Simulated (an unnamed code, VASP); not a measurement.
# CuCl: VASP beside the unnamed code

Wanted: the spread between two codes on one cell, functional and k mesh. The cell is taken from a series of VASP runs on this material, whose earlier steps may have relaxed, scaled or displaced it; both programs get it as it stands. Other levels of theory on this material are compared in a session of their own.

Calculated with the unnamed code; plane waves, with VASP 6.6.1 beside it; single point at LDA.

## 1. The structure

It takes space group R3m (No. 160, trigonal). Conventional cell: a = 3.834 Å, b = 3.834 Å, c = 9.206 Å, α = 90.00°, β = 90.00°, γ = 120.00°. Nearest to Cu lie 4 Cl at 2.33 to 2.34 Å. Nearest to Cl lie 4 Cu at 2.33 to 2.34 Å. Farther neighbours and most contacts between anions are not listed.

Structure file:

```cif
data_structure
_symmetry_space_group_name_H-M 'P 1'
_symmetry_Int_Tables_number 1
_cell_length_a 3.7837
_cell_length_b 3.7837
_cell_length_c 3.7837
_cell_angle_alpha 60.886
_cell_angle_beta 60.886
_cell_angle_gamma 60.886
_cell_volume 39.07
loop_
_atom_site_label
_atom_site_type_symbol
_atom_site_fract_x
_atom_site_fract_y
_atom_site_fract_z
_atom_site_occupancy
Cu1 Cu 0.98966 0.98966 0.98966 1
Cl2 Cl 0.24334 0.24334 0.24334 1
```

## 2. The unnamed code: single point, LDA

The unnamed code runs on its default PAW (the set named soft_2) files.

A single point gives forces, pressure and levels at one fixed geometry, so differences don't come from the geometry; what else differs is listed under the comparison.

Input file input.yaml:

```yaml
crystal:
  lattice:
    - [1.917159045, 1.10687229, 3.06856]
    - [-1.917159045, 1.10687229, 3.06856]
    - [0.0, -2.213744581, 3.06856]
  atoms:
    - { symbol: Cu, position: [0.989664983, 0.989664983, 0.989664983] }
    - { symbol: Cl, position: [0.243335017, 0.243335017, 0.243335017] }
hamiltonian:
  xc: lda
  pseudopotentials: { kind: paw }
kpoints:
  mp_grid: { grid: [10, 10, 10] }
scf:
  occupations: { method: gaussian, width: 0.02 }
  n_extra_bands: 4
output:
  forces: true
  stress: true
  eigenvalues: true
  write_density: true
  write_potential: true
  elf: true
  volumetric_format: npy
```

Run with:

```console
$ dft run input.yaml --threads 2 --pin off --max-ram 4608MiB --backend cpu --events-out ev --progress --plain --runs-dir out
```

Numbers of over 12 decimals in the logs are rounded to 6 here.

What it wrote:

```text
scf.n_extra_bands = 4 over 13 filled bands (N_el = 26.0): the run solves 17 bands
Engine: dft, aarch64-unknown-linux-gnu
Pseudopotentials: kind: paw
Pseudopotential: Cu, paw, valence charge 19, recommended cutoff 420 eV (normal), Cu.paw
Pseudopotential: Cl, paw, valence charge 7, recommended cutoff 420 eV (normal), Cl.paw
Functional definition: SPW92
  exchange = slater_x
  correlation = pw_c
Crystal: 2 atoms, lattice volume = 39.070 Å³
Basis set: ecut = 420 eV, 749 PW (Γ)
Bands: 17, of which v1, the nominal top of the filled ones, is band 13 counted from 1 (12 counted from 0)
Symmetry: 6 space group operations
Space group: R3m (ITA 160), of the structure as read, at distance tolerance 3.4e-5 Å
k-points: 116 of 1000 (time reversal used)
Non-local potential: Cu, projectors of the file, l = 0: 3, l = 1: 2, l = 2: 3, l = 3: 1
Non-local potential: Cl, projectors of the file, l = 0: 2, l = 1: 2, l = 2: 2
PAW form: soft (Blöchl's): semilocal exchange-correlation on the pseudo side does not see the compensation charge
PAW frozen core: Cu, regenerated for the run's functional, and the local potential with it (the file was generated under x = pbe(κ = 0.804, μ = 0.219515), c = pbe(β = 0.066725))
PAW frozen core: Cl, regenerated for the run's functional, and the local potential with it (the file was generated under x = pbe(κ = 0.804, μ = 0.219515), c = pbe(β = 0.066725))
PAW one-centre angular grid: Cu, 590 points (default); XC on 64 Gauss nodes
PAW one-centre angular grid: Cl, 110 points (default); XC on 64 Gauss nodes
Initial density: superposition of atomic densities (neutral atoms: chi_scale 0, normalization atom), corrected by the library's trained network
Initial wavefunctions: pseudopotential atomic-orbital guess
Functional: x = slater, c = lda
SCF iter   1: F=—  HF=-7600.506004 eV  |F-HF|=—  |Δ(HF+E_count)|=         —  Δρ=1.63e-2  dr2=5.70e-2  ethr=1.77e-3  ⟨swp⟩=6.0  Hψ=10247  notcnv=0
preconditioner: auto → none  [insulator: Δε(μ)=0.239 eV  Ē_g=10.261 eV  σ=0.020 eV  W_gap=1.00  n_scr=14 (ndim 8)  ℏωp=25.2 eV  f_vac=0.142  D(μ)=0.00/eV (n_scr^D=0)  ε∞_Penn≈7.0]
SCF iter   2: F=—  HF=-7600.508354 eV  |F-HF|=—  |Δ(HF+E_count)|=   2.35e-3  Δρ=1.56e-2  dr2=6.08e-2  ethr=2.19e-4  ⟨swp⟩=2.0  Hψ=4759  notcnv=0
SCF iter   3: F=—  HF=-7600.491187 eV  |F-HF|=—  |Δ(HF+E_count)|=   1.72e-2  Δρ=4.21e-3  dr2=3.13e-3  ethr=2.19e-4  ⟨swp⟩=2.1  Hψ=3105  notcnv=0
SCF iter   4: F=—  HF=-7600.490627 eV  |F-HF|=—  |Δ(HF+E_count)|=   5.60e-4  Δρ=1.24e-3  dr2=2.42e-4  ethr=1.21e-5  ⟨swp⟩=2.7  Hψ=3676  notcnv=0
SCF iter   5: F=—  HF=-7600.490578 eV  |F-HF|=—  |Δ(HF+E_count)|=   4.89e-5  Δρ=9.21e-5  dr2=1.92e-6  ethr=9.29e-7  ⟨swp⟩=1.0  Hψ=1972  notcnv=0
SCF iter   6: F=—  HF=-7600.490574 eV  |F-HF|=—  |Δ(HF+E_count)|=   3.46e-6  Δρ=1.10e-5  dr2=3.36e-8  ethr=3.85e-10  ⟨swp⟩=6.5  Hψ=12472  notcnv=0
SCF iter   7: F=-7600.490574 eV  HF=-7600.490574 eV  |F-HF|=3.50e-10  |Δ(HF+E_count)|=   7.34e-9  Δρ=2.85e-6  dr2=1.52e-9  ethr=1.29e-10  ⟨swp⟩=5.0  Hψ=10796  notcnv=0
SCF 1 converged in 7 iterations: F = -7600.490574 eV  dr2 = 1.52e-9
  greatest PAW one-centre occupation: 1.000 electrons in one spin orbital (limit 2), on the Cu atom at site 0 (counted from 0), in its partial waves of l = 1
SCF converged after 7 iterations
Free energy (F): -7600.490574 eV
Harris-Foulkes:  -7600.490574 eV  (|F-HF|=3.50e-10)
Internal energy: -7600.490574 eV  (E = F + TS)
E sigma→0 (E₀):  -7600.490574 eV
Fermi energy:    7.340173 eV
--- Per-component energies (eV) ---
  E_band       = -522.125238
  E_kinetic    = 461.845035
  E_local      = -5847.310945  (includes V_loc(G=0)·N_el)
  E_nonlocal   = 441.184785
  E_hartree    = 2566.104844
  E_xc         = -192.087548
  E_vxc        = -233.207873  (∫ρ·V_xc dr)
  E_paw        = -2232.929499  (= ΣΔE_a)
  E_vpaw       = -476.844679  (= ΣTr[D̂ρ^β])
  E_aug_tail   = 0.000303  (compensation charges beyond the density's cutoff)
  E_ewald      = -2797.937703
  E_core_change = 0.640152  (= ΣΔE_core)
  E_smearing   = -0.000000  (= −TS)
  E_closure    = -0.000000  (closes the sum)
  Σ components = -7600.490574   (vs F -7600.490574, Δ=0.00e0)
--- Forces (eV/Å), atoms counted from 1 ---
  atom   1  Cu     0.00000000    -0.00000000     0.00209355
  atom   2  Cl     0.00000000     0.00000000    -0.00209567
  max |Σ_I F_I| component: 2.12e-6 eV/Å
--- Stress (GPa, compression-positive) ---
       -6.166072       0.000000       0.000000
        0.000000      -6.166072      -0.000000
       -0.000000      -0.000000      -5.192295
  P = ⅓ Tr σ = -5.8415 GPa (-58.415 kbar)
--- Band table (eV; the first three rows and the last of 116) ---
  k-point 0: bands = [... 9 lower, 5.5343, 7.1089, 7.1347, 7.1347, 7.5449, 13.6217, 13.6217, 13.9164]
  k-point 1: bands = [... 9 lower, 5.5289, 6.8087, 7.0663, 7.0784, 8.0567, 13.4170, 13.7671, 14.0162]
  k-point 2: bands = [... 9 lower, 5.5253, 6.4036, 6.9299, 6.9428, 8.8714, 13.0833, 14.0783, 14.2533]
  k-point 115: bands = [... 9 lower, 5.6166, 5.6925, 6.5470, 6.5470, 9.8084, 13.9679, 14.0310, 14.0310]
```

Elapsed: 9 s, on 2 threads of Arm Neoverse N1, shared host; peak memory 0.38 GiB.

Reading the cycles: dr2 is the Hartree energy of the density residual (eV), the measure of convergence; HF is the Harris–Foulkes estimate of the energy, which meets the free energy F at convergence.

The run ends at a pressure of -5.84 GPa, with forces up to 0.0021 eV/Å.

## 3. VASP: single point, LDA

The same cell, functional (in two slightly different forms), mesh and smearing now go to VASP, with its own data sets and cutoff.

Lines of VASP's logs that name or quote its potential files are left out.

Input file INCAR:

```
SYSTEM = CuCl
PREC = Accurate
ENCUT = 400
EDIFF = 1E-08
NELM = 100
ISMEAR = 0
SIGMA = 0.02
LREAL = .FALSE.
ALGO = Normal
GGA = CA
NBANDS = 15
LASPH = .TRUE.
LORBIT = 11
LWAVE = .FALSE.
LCHARG = .FALSE.
KPAR = 4
```

Input file POSCAR:

```
CuCl
1.0
    1.9171590450      1.1068722900      3.0685600000
   -1.9171590450      1.1068722900      3.0685600000
    0.0000000000     -2.2137445810      3.0685600000
Cu Cl
1 1
Direct
    0.9896649830      0.9896649830      0.9896649830
    0.2433350170      0.2433350170      0.2433350170
```

Input file KPOINTS:

```
Automatic mesh
0
Gamma
10 10 10
0 0 0
```

Input file KPOINTS_OPT:

```
points round the band edges
26
Reciprocal
  0.0000000000   0.0000000000   0.0000000000 1
  0.0000000000   0.0000000000   0.0000000000 1
 -0.0024410027   0.0024410027  -0.0000000000 1
  0.0024410027  -0.0024410027   0.0000000000 1
 -0.0014093136  -0.0014093136   0.0028186271 1
  0.0014093136   0.0014093136  -0.0028186271 1
 -0.0039070119  -0.0039070119  -0.0039070119 1
  0.0039070119   0.0039070119   0.0039070119 1
 -0.0091537602   0.0091537602  -0.0000000000 1
  0.0091537602  -0.0091537602   0.0000000000 1
 -0.0052849259  -0.0052849259   0.0105698518 1
  0.0052849259   0.0052849259  -0.0105698518 1
 -0.0146512948  -0.0146512948  -0.0146512948 1
  0.0146512948   0.0146512948   0.0146512948 1
 -0.0024410027   0.0024410027  -0.0000000000 1
  0.0024410027  -0.0024410027   0.0000000000 1
 -0.0014093136  -0.0014093136   0.0028186271 1
  0.0014093136   0.0014093136  -0.0028186271 1
 -0.0039070119  -0.0039070119  -0.0039070119 1
  0.0039070119   0.0039070119   0.0039070119 1
 -0.0091537602   0.0091537602  -0.0000000000 1
  0.0091537602  -0.0091537602   0.0000000000 1
 -0.0052849259  -0.0052849259   0.0105698518 1
  0.0052849259   0.0052849259  -0.0105698518 1
 -0.0146512948  -0.0146512948  -0.0146512948 1
  0.0146512948   0.0146512948   0.0146512948 1
```

PAW data sets: Cu and Cl (LDA family, release 64).

Run with:

```console
$ mpirun -np 4 vasp_std
```

What it wrote:

```text
[banner, memory and clock lines left out]
running    4 mpi-ranks, on    1 nodes
 distrk:  each k-point on    1 cores,    4 groups
 distr:  one band on    1 cores,    1 groups

 POSCAR found type information on POSCAR CuCl
 POSCAR found :  2 types and       2 ions
 LDA part: xc-table for (Slater(with rela. corr.)+CA(PZ))
 , standard interpolation
 POSCAR, INCAR and KPOINTS ok, starting setup
 FFT: planning ... GRIDC
 FFT: planning ... GRID_SOFT
 FFT: planning ... GRID
 WAVECAR not read
 entering main loop
       N       E                     dE             d eps       ncg     rms          rms(c)
DAV:   1     0.103794432570E+03    0.10379E+03   -0.72653E+03  3502   0.123E+03
DAV:   2     0.311982809064E+00   -0.10348E+03   -0.94910E+02  3690   0.250E+02
DAV:   3    -0.775772540556E+01   -0.80697E+01   -0.79465E+01  4552   0.758E+01
DAV:   4    -0.796264981924E+01   -0.20492E+00   -0.20455E+00  4065   0.119E+01
DAV:   5    -0.797141350288E+01   -0.87637E-02   -0.87629E-02  5076   0.270E+00    0.569E+00
DAV:   6    -0.784370714867E+01    0.12771E+00   -0.19113E+00  3921   0.390E+01    0.342E+00
DAV:   7    -0.774121326577E+01    0.10249E+00   -0.55847E-01  3977   0.217E+01    0.185E+00
DAV:   8    -0.773628893332E+01    0.49243E-02   -0.14298E-02  4825   0.113E+00    0.570E-01
DAV:   9    -0.773491315618E+01    0.13758E-02   -0.37445E-03  4614   0.182E+00    0.434E-02
DAV:  10    -0.773494336583E+01   -0.30210E-04   -0.43394E-04  5392   0.292E-01    0.204E-02
DAV:  11    -0.773494954937E+01   -0.61835E-05   -0.26499E-05  5563   0.716E-02    0.105E-02
DAV:  12    -0.773494767842E+01    0.18710E-05   -0.33841E-06  5535   0.240E-02    0.574E-03
DAV:  13    -0.773494751189E+01    0.16653E-06   -0.91187E-07  5500   0.215E-02    0.143E-03
DAV:  14    -0.773494751868E+01   -0.67932E-08   -0.12375E-07  5034   0.663E-03    0.624E-04
DAV:  15    -0.773494751606E+01    0.26248E-08   -0.90262E-09  2601   0.254E-03
   1 F= -.77349475E+01 E0= -.77349475E+01  d E =-.185508E-30
 Start KPOINTS_OPT (optional k-point list driver)
k-point batch [1-26\26]
       N       E                     dE             ncg
DAV:   1     0.513749573973E+04    0.23274E+04      780
DAV:   2     0.243272533767E+04   -0.27048E+04      801
DAV:   3     0.218410111675E+04   -0.24862E+03      997
DAV:   4     0.217817870964E+04   -0.59224E+01      969
DAV:   5     0.217801152993E+04   -0.16718E+00     1056
DAV:   6     0.217800394797E+04   -0.75820E-02     1090
DAV:   7     0.217800364698E+04   -0.30098E-03     1162
DAV:   8     0.217800363865E+04   -0.83374E-05     1140
DAV:   9     0.217800363833E+04   -0.31414E-06      868
DAV:  10     0.217800363833E+04    0.17917E-09      845
```

OUTCAR, selected parts (step 3):

```text
ion  position               nearest neighbor table
   1  0.990  0.990  0.990-   2 2.33   2 2.33   2 2.33   2 2.34
   2  0.243  0.243  0.243-   1 2.33   1 2.33   1 2.33   1 2.34

  LATTYP: Found a trigonal (rhomboedric) cell.
 ALAT       =     3.7837449100
 COS(alpha) =     0.4865447700

 Subroutine GETGRP returns: Found  6 space group operations
 (whereof  6 operations were pure point group operations)

The static configuration has the point symmetry C_3v.

 Found    116 irreducible k-points:

   k-points           NKPTS =    116   k-points in BZ     NKDIM =    116   number of bands    NBANDS=     15

   dimension x,y,z NGX =    28 NGY =   28 NGZ =   28
   dimension x,y,z NGXF=    56 NGYF=   56 NGZF=   56

   ENCUT  =  400.0 eV  29.40 Ry    5.42 a.u.   6.17  6.17  6.17*2*pi/ulx,y,z

   NELECT =      18.0000    total number of electrons

 k-points in reciprocal lattice and weights: Automatic mesh
   0.00000000  0.00000000  0.00000000       0.001
   0.10000000  0.00000000  0.00000000       0.006
   0.20000000  0.00000000  0.00000000       0.006
   0.30000000  0.00000000 -0.00000000       0.006
   0.40000000  0.00000000 -0.00000000       0.006
   0.50000000  0.00000000  0.00000000       0.003
   0.10000000  0.10000000  0.00000000       0.006
   0.20000000  0.10000000  0.00000000       0.012
   0.30000000  0.10000000 -0.00000000       0.012
[...]
-0.40000000  0.50000000  0.40000000       0.006
   0.50000000  0.50000000  0.50000000       0.001

 average (electrostatic) potential at core
       1 -66.9691       2 -97.1256

 E-fermi :   3.8336

 k-point     1 :       0.0000    0.0000    0.0000
  band No.  band energies     occupation
    ...
      5       2.0829      2.00000
      6       2.0829      2.00000
      7       3.6528      2.00000
      8       3.6786      2.00000
      9       3.6786      2.00000
     10       4.1175      0.00000
     11      10.2830      0.00000
     12      10.2830      0.00000
     13      10.5840      0.00000
     14      15.5207      0.00000
    ...

 k-point     2 :       0.1000    0.0000    0.0000
  band No.  band energies     occupation
    ...
      5       2.0749      2.00000
      6       2.0774      2.00000
      7       3.3573      2.00000
      8       3.6104      2.00000
      9       3.6224      2.00000
     10       4.6245      0.00000
     11      10.0654      0.00000
     12      10.4301      0.00000
     13      10.6844      0.00000
     14      15.0658      0.00000
    ...

 k-point     3 :       0.2000    0.0000    0.0000
  band No.  band energies     occupation
    ...
      5       2.0638      2.00000
      6       2.0737      2.00000
      7       2.9513      2.00000
      8       3.4746      2.00000
      9       3.4873      2.00000
     10       5.4415      0.00000
     11       9.7069      0.00000
     12      10.7438      0.00000
     13      10.9222      0.00000
     14      14.5960      0.00000
    ...

  Total       -1.5230842     -1.5230842     -1.2899599      0.0000000      0.0000000      0.0000000
  in kB      -62.4587041    -62.4587041    -52.8987337      0.0000000      0.0000000      0.0000000
  external PRESSURE =     -59.2720473 kB  Pullay stress =       0.0000000 kB

  energy-cutoff  :      400.00
  volume of cell :       39.07
      direct lattice vectors                 reciprocal lattice vectors
     1.917159045  1.106872290  3.068560000     0.260802567  0.150574432  0.108628586
    -1.917159045  1.106872290  3.068560000    -0.260802567  0.150574432  0.108628586
     0.000000000 -2.213744581  3.068560000     0.000000000 -0.301148864  0.108628586

 POSITION                                       TOTAL-FORCE (eV/Angst)
 -----------------------------------------------------------------------------------
      0.00000     -0.00000      9.11054         0.000000     -0.000000      0.000972
      0.00000     -0.00000      2.24006         0.000000      0.000000     -0.000972
 -----------------------------------------------------------------------------------
    total drift:                               -0.000000      0.000000     -0.000469

  FREE ENERGIE OF THE ION-ELECTRON SYSTEM (eV)
  ---------------------------------------------------
  free  energy   TOTEN  =        -7.7349475161 eV

  energy  without entropy=       -7.7349475161  energy(sigma->0) =       -7.73494752

 total charge
# of ion       s       p       d       tot
------------------------------------------
    1        0.290   0.269   9.381   9.940
    2        1.581   3.468   0.000   5.049
--------------------------------------------------
tot          1.871   3.737   9.381  14.989

[... 3 further parts left out ...]
```

The run ends at a pressure of -5.93 GPa, with forces up to 9.7e-4 eV/Å.

## 4. Differences

Known differences besides the potentials themselves: the two LDA forms differ slightly; the data sets hold 26 valence electrons in the unnamed code (default PAW (the set named soft_2) files) and 18 in VASP; the cutoff is 420 eV in the unnamed code and 400 eV in VASP; VASP's log shows a relativistic correction to its local exchange, the unnamed code's none. Total energies have different zeros and are not compared.

Both answers:

```csv
quantity,unnamed code,VASP,difference
pressure (GPa),-5.84,-5.93,+0.09
gap on the k mesh (eV),0.410,0.439,-0.029
```

A gap on the mesh is an upper bound, since the band edges may lie between its points. The unnamed code's pressure holds a Pulay correction of 0.04 GPa; VASP's holds none.

## 5. Summary of results

| Property | Result |
| --- | --- |
| difference in gap on the k mesh (single point, LDA) | -0.029 eV |

What this shows: The difference in gap on the k mesh is -0.029 eV (single point, LDA), within the 0.08 eV picked in this series as the mark of a large difference. 5 further runs of this series are not shown here. Such differences can come from data sets, numerical settings and the points named under the comparisons, not from the functional's error against experiment.

[Lines on the potential files, build, host, timing and source positions are cut from VASP's logs without a mark.]

[Logs are printed without paths, hosts, clocks, repeated set-up lines and the standing remarks that a program may print on its own settings, such as how far it seeks lower states.]

[Hosts, paths, dates, database ids (printed as entryN), source tags and the programs' standing remarks are cut or masked in the printed files.]
